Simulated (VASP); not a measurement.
# YbSn (P4/mmm) in VASP: further runs, part 2 of 2

VASP 6.6.1. The steps go on from the part before.

## 4. Single point, BLYP

File INCAR:

```
AGGAC = 1.0 ; AGGAX = 1.0
ALDAC = 0.0 ; ALDAX = 1.0
ALGO = Normal ; EDIFF = 1E-6
ENCUT = 600 ; GGA = B5
GGA_COMPAT = False ; ISIF = 2
ISMEAR = 1 ; LASPH = True
LCHARG = False ; LMAXMIX = 6
LREAL = False ; LWAVE = False
NBANDS = 26 ; NELM = 200
PREC = Accurate ; SIGMA = 0.05
```

File KPOINTS:

```
k-points
0
Gamma
  8 8 6
```

File POSCAR:

```
YbSn
1.0
    3.5072496300      0.0000000000      0.0000000000
    0.0000000000      3.5072496300      0.0000000000
    0.0000000000      0.0000000000      4.4000000000
Yb Sn
1 1
Direct
    0.5000000000      0.5000000000      0.5000000000
    0.0000000000      0.0000000000      0.0000000000
```

Potentials or basis: VASP PAW PBE potentials, release 64 (Yb, Sn_d).

On the command line:

```
cat potpaw_PBE.64/Yb/POTCAR potpaw_PBE.64/Sn_d/POTCAR > POTCAR
mpirun -np 1 vasp_std > vasp.out
```

OUTCAR:

```text
EDIFF = 1E-6
   ENCUT = 600
   GGA = B5
   ISIF = 2
   ISMEAR = 1
   LASPH = True
   LREAL = False
   NELM = 200
   PREC = Accurate

 ion  position               nearest neighbor table
   1  0.500  0.500  0.500-   2 3.32   2 3.32   2 3.32   2 3.32   2 3.32   2 3.32   2 3.32   2 3.32

   2  0.000  0.000  0.000-   1 3.32   1 3.32   1 3.32   1 3.32   1 3.32   1 3.32   1 3.32   1 3.32

  LATTYP: Found a simple tetragonal cell.
 ALAT       =     3.5072496300
 C/A-ratio  =     1.2545442909

  Lattice vectors:

 A1 = (   3.5072496300,   0.0000000000,   0.0000000000)
 A2 = (   0.0000000000,   3.5072496300,   0.0000000000)
 A3 = (   0.0000000000,   0.0000000000,   4.4000000000)

Analysis of symmetry for initial positions (statically):
=====================================================================
 Subroutine PRICEL returns:
 Original cell was already a primitive cell.

 Routine SETGRP: Setting up the symmetry group for a
 simple tetragonal supercell.

 Subroutine GETGRP returns: Found 16 space group operations
 (whereof 16 operations were pure point group operations)
 out of a pool of 16 trial point group operations.

The static configuration has the point symmetry D_4h.

Analysis of symmetry for dynamics (positions and initial velocities):
=====================================================================
 Subroutine PRICEL returns:
 Original cell was already a primitive cell.

 Routine SETGRP: Setting up the symmetry group for a
 simple tetragonal supercell.

 Subroutine GETGRP returns: Found 16 space group operations
 (whereof 16 operations were pure point group operations)
 out of a pool of 16 trial point group operations.

The dynamic configuration has the point symmetry D_4h.

 Subroutine INISYM returns: Found 16 space group operations
 (whereof 16 operations are pure point group operations),
 and found     1 'primitive' translations

----------------------------------------------------------------------------------------

                                     Primitive cell
[... 108 lines left out ...]
   IALGO  =     38    algorithm
   IMIX   =      4    mixing-type and parameters
     AMIX     =   0.40;   BMIX     =  1.00
     AMIX_MAG =   1.60;   BMIX_MAG =  1.00
  volume/ion in A,a.u.               =      27.06       182.62
  Fermi-wavevector in a.u.,A,eV,Ry     =   1.455037  2.749621 28.805336  2.117132
  Thomas-Fermi vector in A             =   2.572118
   LORBIT       =      0    0 simple, 1 ext, 2 COOP (PROOUT), +10 PAW based schemes
   GGA     = B5    functional components
   LHFCALC =     F    Hartree Fock is set to
   AEXX    =    0.0000 exact exchange contribution
   IVDW    =     0    specifies the selected vdW correction
   LEPSILON=     F    determine dielectric tensor
   LRPA    =     F    only Hartree local field effects (RPA)
 non-spin polarized calculation
 Methfessel and Paxton  Order N= 1 SIGMA  =   0.05
  energy-cutoff  :      600.00
  volume of cell :       54.12
 maximum number of plane-waves:      1828
   NGX = 15   NGY = 15   NGZ = 17

 number of electron      38.0000001 magnetization

 Free energy of the ion-electron system (eV)
  ---------------------------------------------------
  ext. energy  EPLUGINS =         0.00000000
  ---------------------------------------------------
  free energy    TOTEN  =        -6.93845001 eV

  energy without entropy =       -6.93839553  energy(sigma->0) =       -6.93843185

 E-fermi :   5.8735     XC(G=0): -10.0034

 val. band max:        5.8619359731   @ k =   0.3750   0.2500   0.0000
 cond. band min:       5.9036441047   @ k =   0.1250   0.1250   0.0000
 fundamental gap:      0.0417081315
 Fermi energy:         5.8735387365

 k-point     1 :       0.0000    0.0000    0.0000
  band No.  band energies     occupation
      1     -45.6497      2.00000
      2     -18.2022      2.00000
      3     -18.0961      2.00000
      4     -18.0961      2.00000
      5     -15.2977      2.00000
      6     -15.2040      2.00000
[... 685 lines left out ...]
     25      12.4238      0.00000
     26      13.3193      0.00000

 [... further k-points ...]

------------------------ aborting loop because EDIFF is reached ----------------------------------------

  FORCE on cell =-STRESS in cart. coord.  units (eV):
  Direction    XX          YY          ZZ          XY          YZ          ZX
  --------------------------------------------------------------------------------------
  -------------------------------------------------------------------------------------
  Total        0.4325812      0.4325812      0.9391847      0.0000000      0.0000000      0.0000000
  in kB       12.8053703     12.8053703     27.8019683      0.0000000      0.0000000      0.0000000
  external PRESSURE =      17.8042363 kB  Pullay stress =       0.0000000 kB

 VOLUME and BASIS-vectors are now :
 -----------------------------------------------------------------------------
  energy-cutoff  :      600.00
  volume of cell :       54.12
      direct lattice vectors                 reciprocal lattice vectors
     3.507249630  0.000000000  0.000000000     0.285123702  0.000000000  0.000000000
     0.000000000  3.507249630  0.000000000     0.000000000  0.285123702  0.000000000
     0.000000000  0.000000000  4.400000000     0.000000000  0.000000000  0.227272727

 POSITION                                       TOTAL-FORCE (eV/Angst)
 -----------------------------------------------------------------------------------
      1.75362      1.75362      2.20000         0.000000      0.000000      0.000000
      0.00000      0.00000      0.00000         0.000000      0.000000      0.000000
 -----------------------------------------------------------------------------------
    total drift:                                0.000000      0.000000      0.000000

  FREE ENERGIE OF THE ION-ELECTRON SYSTEM (eV)
  ---------------------------------------------------
  free  energy   TOTEN  =        -6.9384500098 eV

  energy  without entropy=       -6.9383955289  energy(sigma->0) =       -6.93843185
```

stdout:

```text
POSCAR found type information on POSCAR YbSn
 POSCAR found :  2 types and       2 ions
 scaLAPACK will be used
 -----------------------------------------------------------------------------
|                                                                             |
|                                                                             |
|     You enforced a specific xc type in the INCAR file but a different       |
|     I HOPE YOU KNOW WHAT YOU ARE DOING!                                     |
|                                                                             |
 -----------------------------------------------------------------------------

 LDA part: xc-table for (Slater(with rela. corr.)+VWN5), standard interpolation
 POSCAR, INCAR and KPOINTS ok, starting setup
 FFT: planning ... GRIDC
 FFT: planning ... GRID_SOFT
 FFT: planning ... GRID
 WAVECAR not read
 entering main loop
```

Run time: 98 s. Hardware: 1 thread of Intel Xeon (Emerald Rapids), shared host; peak memory 0.27 GiB.

What came out:

* Free energy: -6.9385 eV
* Pressure: 1.8 GPa
* Band gap on the k mesh: zero (bands 19 and 20 overlap by 1.35 eV)

Caveat: the PAW data sets were made with another functional, which shifts forces and pressure a little; spin-orbit coupling is left out, which moves the levels of the heavy elements. Spin polarisation is off, so any magnetic state and its effect on volume and gap are missing.

## 5. Summary

```csv
level,gap on the mesh (eV),pressure (GPa)
PBEsol,none,-2.3
LDA,none,-4.5
BLYP,none,1.8
```

Alike in all rows: task single point; potentials or basis VASP PAW PBE potentials, release 64 (Yb, Sn_d); no spin polarisation; cell as given; k mesh 8 × 8 × 6; cutoff (eV) 600; smearing methfessel-paxton 0.05 eV.

The pressure there spans -4.5 GPa (LDA) to 1.8 GPa (BLYP); a positive pressure means that this level wants a larger cell, a negative one a smaller.

Caveats: the PAW data sets were made with another functional, which shifts forces and pressure a little; spin-orbit coupling is left out, which moves the levels of the heavy elements; the cell stands under tension (at least some runs).

Absolute energies hang on the potentials; compare differences alone.

The gap in the log of VASP goes by the Fermi energy; the results here count the filled bands.